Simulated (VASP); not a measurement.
# CdCo2N2 (C2/m) in VASP: further runs

The runs below take CdCo2N2 through single point, with PBE.

All numbers are computed with VASP 6.6.1; they aren't measurements. Logs are shortened: lines on timing, memory, paths and dates and some standing lists are left out, and cuts for length are marked.

**1. Starting point**

Symmetry: C2/m, No. 12, monoclinic system. The conventional cell has a = 5.310 Å, b = 3.064 Å, c = 8.517 Å, α = 90.00°, β = 102.98°, γ = 90.00°. Cd (site symmetry 2/m) is surrounded by 6 Cd at 3.06 to 3.07 Å and 2 Co at 3.29 Å and 6 N at 3.37 to 3.42 Å. Co (site symmetry m) is surrounded by 3 N at 1.82 Å. N (site symmetry m) is surrounded by 3 Co at 1.82 Å.

The cell comes from a database or a generator and needn't be the stable form of this composition.

**2. Single point, PBE**

File INCAR:

```
PREC = Accurate
ENCUT = 520
EDIFF = 1E-7
ISMEAR = -1
SIGMA = 0.05
LREAL = False
LASPH = True
NELM = 120
ALGO = Normal
ISIF = 2
LWAVE = False
LCHARG = True
GGA = PE
LELF = True
LVHAR = True
```

File KPOINTS:

```
Automatic mesh
0
Gamma
  8 8 3
```

File POSCAR:

```
CdCo2N2
1.0
    2.6551227765     -1.5321120750      0.0000000000
    2.6551227765      1.5321120750      0.0000000000
   -1.9130954774      0.0000000000      8.2997261586
Cd Co N
1 2 2
Direct
    0.5000000000      0.5000000000      0.5000000000
    0.6292305000      0.6292305000      0.8967650000
    0.3707695000      0.3707695000      0.1032350000
    0.7217750000      0.7217750000      0.1524330000
    0.2782250000      0.2782250000      0.8475670000
```

Potentials or basis: VASP PAW PBE potentials, release 64 (Cd, Co, N).

On the command line:

```sh
$ cat potpaw_PBE.64/Cd/POTCAR potpaw_PBE.64/Co/POTCAR potpaw_PBE.64/N/POTCAR > POTCAR
$ mpirun -np 1 vasp_std > vasp.out
```

OUTCAR:

```text
PREC = Accurate
   ENCUT = 520
   EDIFF = 1E-7
   ISMEAR = -1
   LREAL = False
   LASPH = True
   NELM = 120
   ISIF = 2
   GGA = PE

 ion  position               nearest neighbor table
   1  0.500  0.500  0.500-   2 3.29   3 3.29
   2  0.629  0.629  0.897-   5 1.82   5 1.82   5 1.82   4 2.12   3 2.46   3 2.46   3 2.46   1 3.29

   3  0.371  0.371  0.103-   4 1.82   4 1.82   4 1.82   5 2.12   2 2.46   2 2.46   2 2.46   1 3.29

   4  0.722  0.722  0.152-   3 1.82   3 1.82   3 1.82   2 2.12
   5  0.278  0.278  0.848-   2 1.82   2 1.82   2 1.82   3 2.12

  LATTYP: Found a base centered monoclinic cell.
 ALAT       =     5.3102455530
 B/A-ratio  =     0.5770400106
 C/A-ratio  =     1.6039480646
 COS(beta)  =    -0.2246113713

  Lattice vectors:

 A1 = (   2.6551227765,  -1.5321120750,   0.0000000000)
 A2 = (   2.6551227765,   1.5321120750,   0.0000000000)
 A3 = (  -1.9130954774,   0.0000000000,   8.2997261586)

Analysis of symmetry for initial positions (statically):
=====================================================================
 Subroutine PRICEL returns:
 Original cell was already a primitive cell.

 Routine SETGRP: Setting up the symmetry group for a
 base centered monoclinic supercell.

 Subroutine GETGRP returns: Found  4 space group operations
 (whereof  4 operations were pure point group operations)
 out of a pool of  4 trial point group operations.

The static configuration has the point symmetry C_2h.

Analysis of symmetry for dynamics (positions and initial velocities):
=====================================================================
 Subroutine PRICEL returns:
 Original cell was already a primitive cell.

 Routine SETGRP: Setting up the symmetry group for a
 base centered monoclinic supercell.

 Subroutine GETGRP returns: Found  4 space group operations
 (whereof  4 operations were pure point group operations)
 out of a pool of  4 trial point group operations.

The dynamic configuration has the point symmetry C_2h.

 Subroutine INISYM returns: Found  4 space group operations
 (whereof  4 operations are pure point group operations),
 and found     1 'primitive' translations

----------------------------------------------------------------------------------------

                                     Primitive cell

  volume of cell :      67.5257

  direct lattice vectors                    reciprocal lattice vectors
     2.655122776 -1.532112075  0.000000000     0.188315209 -0.326346883  0.043406851
     2.655122776  1.532112075  0.000000000     0.188315209  0.326346883  0.043406851
    -1.913095477  0.000000000  8.299726159     0.000000000  0.000000000  0.120485903

  length of vectors
     3.065459895  3.065459895  8.517358077     0.379274387  0.379274387  0.120485903

  position of ions in fractional coordinates (direct lattice)
     0.500000000  0.500000000  0.500000000
     0.629230500  0.629230500  0.896765000
     0.370769500  0.370769500  0.103235000
     0.721775000  0.721775000  0.152433000
     0.278225000  0.278225000  0.847567000

  ion indices of the primitive-cell ions
   primitive index   ion index
                 1           1
                 2           2
                 3           3
                 4           4
                 5           5

----------------------------------------------------------------------------------------

 KPOINTS: Automatic mesh

Automatic generation of k-mesh.
 Grid dimensions read from file:
 generate k-points for:    8    8    3

 Generating k-lattice:

  Cartesian coordinates                     Fractional coordinates (reciprocal lattice)
     0.023539401 -0.040793360  0.005425856     0.125000000  0.000000000 -0.000000000
     0.023539401  0.040793360  0.005425856     0.000000000  0.125000000 -0.000000000
     0.000000000  0.000000000  0.040161968     0.000000000  0.000000000  0.333333333

  Length of vectors
     0.047409298  0.047409298  0.040161968

  Shift w.r.t. Gamma in fractional coordinates (k-lattice)
     0.000000000  0.000000000  0.000000000

 Subroutine IBZKPT returns following result:
 ===========================================

 Found     57 irreducible k-points:

 Following reciprocal coordinates:
            Coordinates               Weight
  0.000000  0.000000  0.000000      1.000000
  0.125000 -0.000000  0.000000      4.000000
  0.250000 -0.000000  0.000000      4.000000
  0.375000 -0.000000  0.000000      4.000000
  0.500000 -0.000000  0.000000      2.000000
  0.125000  0.125000  0.000000      2.000000
[... 16 lines left out ...]
  0.125000 -0.000000  0.333333      4.000000
  0.250000 -0.000000  0.333333      4.000000
 [... further k-points ...]
   k-points           NKPTS =     57   k-points in BZ     NKDIM =     57   number of bands    NBANDS=     24
   number of dos      NEDOS =    301   number of ions     NIONS =      5
   total plane-waves  NPLWV =  36864
   dimension x,y,z NGX =    24 NGY =   24 NGZ =   64
   dimension x,y,z NGXF=    48 NGYF=   48 NGZF=  128
   ions per type =               1   2   2
   NGX,Y,Z   is equivalent  to a cutoff of  13.02, 13.02, 12.49 a.u.
   NGXF,Y,Z  is equivalent  to a cutoff of  26.03, 26.03, 24.98 a.u.
 SYSTEM =  unknown system
   PREC   = accura    normal or accurate (medium, high low for compatibility)
   ISTART =      0    job   : 0-new  1-cont  2-samecut
   ICHARG =      2    charge: 1-file 2-atom 10-const
   ISPIN  =      1    spin polarized calculation?
   LNONCOLLINEAR =      F non collinear calculations
   LSORBIT =      F    spin-orbit coupling
   LASPH  =      T    aspherical Exc in radial PAW
   ENCUT  =  520.0 eV  38.22 Ry    6.18 a.u.   5.70  5.70 15.84*2*pi/ulx,y,z
   NELM   =    120;   NELMIN=  2; NELMDL= -5     # of ELM steps
   EDIFF  = 0.1E-06   stopping-criterion for ELM
   LREAL  =      F    real-space projection
   EDIFFG = 0.1E-05   stopping-criterion for IOM
   NSW    =      0    number of steps for IOM
   IBRION =     -1    ionic relax: 0-MD 1-quasi-New 2-CG
   NFREE  =      0    steps in history (QN), initial steepest desc. (CG)
   ISIF   =      2    stress and relaxation
   ISYM   =      2    0-nonsym 1-usesym 2-fastsym
   POTIM  = 0.5000    time-step for ionic-motion
   TEBEG  =    0.0;   TEEND  =   0.0 temperature during run
   PSTRESS=    0.0 pullay stress
   NELECT =      40.0000    total number of electrons
   NUPDOWN=      -1.0000    fix difference up-down
   EMIN   =  10.00;   EMAX   =-10.00  energy-range for DOS
   EFERMI =   0.00;   METHOD = LEGACY
   ISMEAR =    -1;   SIGMA  =   0.05  broadening in eV -4-tet -1-fermi 0-gaus
   EFERMI_NEDOS =   21; number of points for ismear=-14 and -15
   IALGO  =     38    algorithm
   IMIX   =      4    mixing-type and parameters
     AMIX     =   0.40;   BMIX     =  1.00
     AMIX_MAG =   1.60;   BMIX_MAG =  1.00
  volume/ion in A,a.u.               =      13.51        91.14
  Fermi-wavevector in a.u.,A,eV,Ry     =   1.374902  2.598189 25.719862  1.890357
  Thomas-Fermi vector in A             =   2.500287
   LORBIT       =      0    0 simple, 1 ext, 2 COOP (PROOUT), +10 PAW based schemes
   GGA     = PE    functional components
   LHFCALC =     F    Hartree Fock is set to
   AEXX    =    0.0000 exact exchange contribution
   IVDW    =     0    specifies the selected vdW correction
   LEPSILON=     F    determine dielectric tensor
   LRPA    =     F    only Hartree local field effects (RPA)
 non-spin polarized calculation
  energy-cutoff  :      520.00
  volume of cell :       67.53
 maximum number of plane-waves:      1834
   NGX = 11   NGY = 11   NGZ = 31

 number of electron      40.0000000 magnetization

 Free energy of the ion-electron system (eV)
  ---------------------------------------------------
  ext. energy  EPLUGINS =         0.00000000
  ---------------------------------------------------
  free energy    TOTEN  =       -30.20895419 eV

  energy without entropy =      -30.19103161  energy(sigma->0) =      -30.19999290

 E-fermi :   4.8515     XC(G=0): -11.0780

 val. band max:        4.8052190429   @ k =  -0.2500   0.5000   0.3333
 cond. band min:       4.9679685985   @ k =  -0.3750   0.2500   0.3333
 fundamental gap:      0.1627495556
 Fermi energy:         4.8515170239

 k-point     1 :       0.0000    0.0000    0.0000
  band No.  band energies     occupation
      1     -11.8997      2.00000
      2     -10.9715      2.00000
      3      -3.9954      2.00000
      4      -3.5797      2.00000
      5      -3.5771      2.00000
      6      -3.0584      2.00000
[... 16 lines left out ...]
     23       7.6299      0.00000
     24       7.7177      0.00000

 k-point     2 :       0.1250   -0.0000    0.0000
  band No.  band energies     occupation
      1     -11.7276      2.00000
      2     -10.8585      2.00000
      3      -3.8851      2.00000
      4      -3.6115      2.00000
      5      -3.4627      2.00000
      6      -3.1685      2.00000
[... 16 lines left out ...]
     23       7.2011      0.00000
     24       7.4597      0.00000

 k-point     3 :       0.2500   -0.0000    0.0000
  band No.  band energies     occupation
      1     -11.2821      2.00000
      2     -10.5854      2.00000
      3      -3.9040      2.00000
      4      -3.4548      2.00000
      5      -3.4096      2.00000
      6      -3.1702      2.00000
[... 16 lines left out ...]
     23       6.4690      0.00000
     24       6.8381      0.00000
[... 514 lines left out ...]
 k-point    23 :       0.1250   -0.0000    0.3333
  band No.  band energies     occupation
      1     -11.7248      2.00000
      2     -10.8624      2.00000
      3      -3.8861      2.00000
      4      -3.6119      2.00000
      5      -3.4627      2.00000
      6      -3.1714      2.00000
[... 16 lines left out ...]
     23       7.2011      0.00000
     24       7.4596      0.00000

 k-point    24 :       0.2500   -0.0000    0.3333
  band No.  band energies     occupation
      1     -11.2802      2.00000
      2     -10.5876      2.00000
      3      -3.9043      2.00000
      4      -3.4603      2.00000
      5      -3.4122      2.00000
      6      -3.1702      2.00000
[... 16 lines left out ...]
     23       6.4788      0.00000
     24       6.8381      0.00000

 [... further k-points ...]

------------------------ aborting loop because EDIFF is reached ----------------------------------------

  FORCE on cell =-STRESS in cart. coord.  units (eV):
  Direction    XX          YY          ZZ          XY          YZ          ZX
  --------------------------------------------------------------------------------------
  -------------------------------------------------------------------------------------
  Total       -0.3738942     -0.3829115     -0.1280213      0.0000000      0.0000000      0.0147555
  in kB       -8.8713642     -9.0853162     -3.0375535      0.0000000      0.0000000      0.3501030
  external PRESSURE =      -6.9980780 kB  Pullay stress =       0.0000000 kB

 VOLUME and BASIS-vectors are now :
 -----------------------------------------------------------------------------
  energy-cutoff  :      520.00
  volume of cell :       67.53
      direct lattice vectors                 reciprocal lattice vectors
     2.655122776 -1.532112075  0.000000000     0.188315209 -0.326346883  0.043406851
     2.655122776  1.532112075  0.000000000     0.188315209  0.326346883  0.043406851
    -1.913095477  0.000000000  8.299726159     0.000000000  0.000000000  0.120485903

 POSITION                                       TOTAL-FORCE (eV/Angst)
 -----------------------------------------------------------------------------------
      1.69858      0.00000      4.14986         0.000000      0.000000      0.000000
      1.62577      0.00000      7.44290         0.006687      0.000000     -0.045890
      1.77138      0.00000      0.85682        -0.006687      0.000000      0.045890
      3.54118      0.00000      1.26515        -0.004930      0.000000     -0.077056
     -0.14403      0.00000      7.03457         0.004930      0.000000      0.077056
 -----------------------------------------------------------------------------------
    total drift:                                0.000000      0.000000      0.000000

  FREE ENERGIE OF THE ION-ELECTRON SYSTEM (eV)
  ---------------------------------------------------
  free  energy   TOTEN  =       -30.2089541918 eV

  energy  without entropy=      -30.1910316110  energy(sigma->0) =      -30.19999290
```

Wall time 99 s (1 thread of Intel Xeon Platinum 8488C (Sapphire Rapids), shared host); peak memory 0.24 GiB.

What came out:

```yaml
Free_energy: -30.2090 eV
Pressure: -0.7 GPa
Largest_force: 0.077 eV/Å
Band_gap_on_the_k_mesh: none (metal or under the smearing width)
```

Forces on the atoms (eV/Å):
```
Cd   0.000  0.000  0.000
Co   0.007  0.000 -0.046
Co  -0.007  0.000  0.046
N   -0.005  0.000 -0.077
N    0.005  0.000  0.077
```

Stress tensor (GPa, compression positive):
```
-0.89  0.00  0.04
 0.00 -0.91  0.00
 0.04  0.00 -0.30
```

Caveat: the run has no spin polarisation. With open d or f shells a metallic result of PBE can be an artefact of self-interaction; +U or a hybrid may open a gap.

**3. Single point, PBE, collinear spin, ferromagnetic start**

INCAR: that of step 2 with these lines changed.

```diff
@@ -12,2 +12,6 @@
 LCHARG = True
+ISPIN = 2
+MAGMOM = 0 2 2 0 0
+LORBIT = 11
+LMAXMIX = 4
 GGA = PE
```

KPOINTS is that of step 2.

POSCAR is that of step 2.

Potentials or basis: VASP PAW PBE potentials, release 64 (Cd, Co, N).

On the command line:

```sh
$ cat potpaw_PBE.64/Cd/POTCAR potpaw_PBE.64/Co/POTCAR potpaw_PBE.64/N/POTCAR > POTCAR
$ mpirun -np 1 vasp_std > vasp.out
```

OUTCAR:

```text
PREC = Accurate
   ENCUT = 520
   EDIFF = 1E-7
   ISMEAR = -1
   LREAL = False
   LASPH = True
   NELM = 120
   ISIF = 2
   ISPIN = 2
   LORBIT = 11
   GGA = PE

 ion  position               nearest neighbor table
   1  0.500  0.500  0.500-   2 3.29   3 3.29
   2  0.629  0.629  0.897-   5 1.82   5 1.82   5 1.82   4 2.12   3 2.46   3 2.46   3 2.46   1 3.29

   3  0.371  0.371  0.103-   4 1.82   4 1.82   4 1.82   5 2.12   2 2.46   2 2.46   2 2.46   1 3.29

   4  0.722  0.722  0.152-   3 1.82   3 1.82   3 1.82   2 2.12
   5  0.278  0.278  0.848-   2 1.82   2 1.82   2 1.82   3 2.12

  LATTYP: Found a base centered monoclinic cell.
 ALAT       =     5.3102455530
 B/A-ratio  =     0.5770400106
 C/A-ratio  =     1.6039480646
 COS(beta)  =    -0.2246113713

  Lattice vectors:
[... 1609 lines left out ...]

  FORCE on cell =-STRESS in cart. coord.  units (eV):
  Direction    XX          YY          ZZ          XY          YZ          ZX
  --------------------------------------------------------------------------------------
  -------------------------------------------------------------------------------------
  Total       -0.3735406     -0.3825862     -0.1288584      0.0000000      0.0000000      0.0147640
  in kB       -8.8629734     -9.0775980     -3.0574161      0.0000000      0.0000000      0.3503036
  external PRESSURE =      -6.9993292 kB  Pullay stress =       0.0000000 kB

 VOLUME and BASIS-vectors are now :
 -----------------------------------------------------------------------------
  energy-cutoff  :      520.00
  volume of cell :       67.53
      direct lattice vectors                 reciprocal lattice vectors
     2.655122776 -1.532112075  0.000000000     0.188315209 -0.326346883  0.043406851
     2.655122776  1.532112075  0.000000000     0.188315209  0.326346883  0.043406851
    -1.913095477  0.000000000  8.299726159     0.000000000  0.000000000  0.120485903

 POSITION                                       TOTAL-FORCE (eV/Angst)
 -----------------------------------------------------------------------------------
      1.69858      0.00000      4.14986        -0.000000      0.000000      0.000000
      1.62577      0.00000      7.44290         0.006689      0.000000     -0.045723
      1.77138      0.00000      0.85682        -0.006689      0.000000      0.045723
      3.54118      0.00000      1.26515        -0.004930      0.000000     -0.077145
     -0.14403      0.00000      7.03457         0.004930      0.000000      0.077145
 -----------------------------------------------------------------------------------
    total drift:                                0.000000      0.000000      0.000000

  FREE ENERGIE OF THE ION-ELECTRON SYSTEM (eV)
  ---------------------------------------------------
  free  energy   TOTEN  =       -30.2089540693 eV

  energy  without entropy=      -30.1910337143  energy(sigma->0) =      -30.19999389

 total charge

# of ion       s       p       d       tot
------------------------------------------
    1        0.546   0.212   9.500  10.258
    2        0.492   0.695   7.450   8.638
    3        0.492   0.695   7.450   8.638
    4        1.288   2.339   0.000   3.627
    5        1.288   2.339   0.000   3.627
--------------------------------------------------
tot          4.107   6.279  24.401  34.786

 magnetization (x)

# of ion       s       p       d       tot
------------------------------------------
    1        0.000   0.000  -0.000   0.000
    2       -0.000  -0.000  -0.000  -0.000
    3       -0.000  -0.000  -0.000  -0.000
    4       -0.000  -0.000   0.000  -0.000
    5       -0.000  -0.000   0.000  -0.000
--------------------------------------------------
tot         -0.000  -0.000  -0.000  -0.000
```

stdout:

```text
POSCAR found type information on POSCAR CdCoN
 POSCAR found :  3 types and       5 ions
 scaLAPACK will be used
 LDA part: xc-table for (Slater+PW92), standard interpolation
 POSCAR, INCAR and KPOINTS ok, starting setup
 FFT: planning ... GRIDC
 FFT: planning ... GRID_SOFT
 FFT: planning ... GRID
 WAVECAR not read
 entering main loop
```

Wall time 3.1 min (1 thread of Intel Xeon Platinum 8488C (Sapphire Rapids), shared host); peak memory 0.32 GiB.

Results:

- Free energy: -30.2090 eV
- Pressure: -0.7 GPa
- Largest force: 0.077 eV/Å
- Band gap on the k mesh: none (metal or under the smearing width)
- Net moment: 0.00 μB per cell
- Valence electrons inside the program's atomic spheres: Cd 10.26; Co 8.64; N 3.63

Forces on the atoms (eV/Å):
```
Cd   0.000  0.000  0.000
Co   0.007  0.000 -0.046
Co  -0.007  0.000  0.046
N   -0.005  0.000 -0.077
N    0.005  0.000  0.077
```

Levels at points of the mesh, in eV from the Fermi level:
Spin up:
| k point | band 18 | band 19 | band 20 | band 21 | band 22 | band 23 |
| --- | --- | --- | --- | --- | --- | --- |
| (0.00, 0.00, 0.00) | -1.08 | -1.08 | 1.24 | 2.61 | 2.78 | 2.78 |
| (0.50, 0.00, 0.00) | -1.16 | -1.13 | -0.48 | -0.08 | 0.33 | 1.20 |
| (0.50, 0.50, 0.00) | -1.14 | -1.13 | -0.48 | -0.11 | 0.65 | 0.90 |
Spin down:
```csv
k point,band 16,band 17,band 18,band 19,band 20,band 21,band 22,band 23,band 24,band 25
"(0.00, 0.00, 0.00)",-2.48,-1.59,-1.08,-1.08,1.24,2.61,2.78,2.78,2.87,2.87
"(0.50, 0.00, 0.00)",-1.83,-1.44,-1.16,-1.13,-0.48,-0.08,0.33,1.20,1.36,1.41
"(0.50, 0.50, 0.00)",-1.86,-1.34,-1.14,-1.13,-0.48,-0.11,0.65,0.90,1.21,1.29
```

Caveat: the starting moments collapsed, and a magnetic state may lie lower.
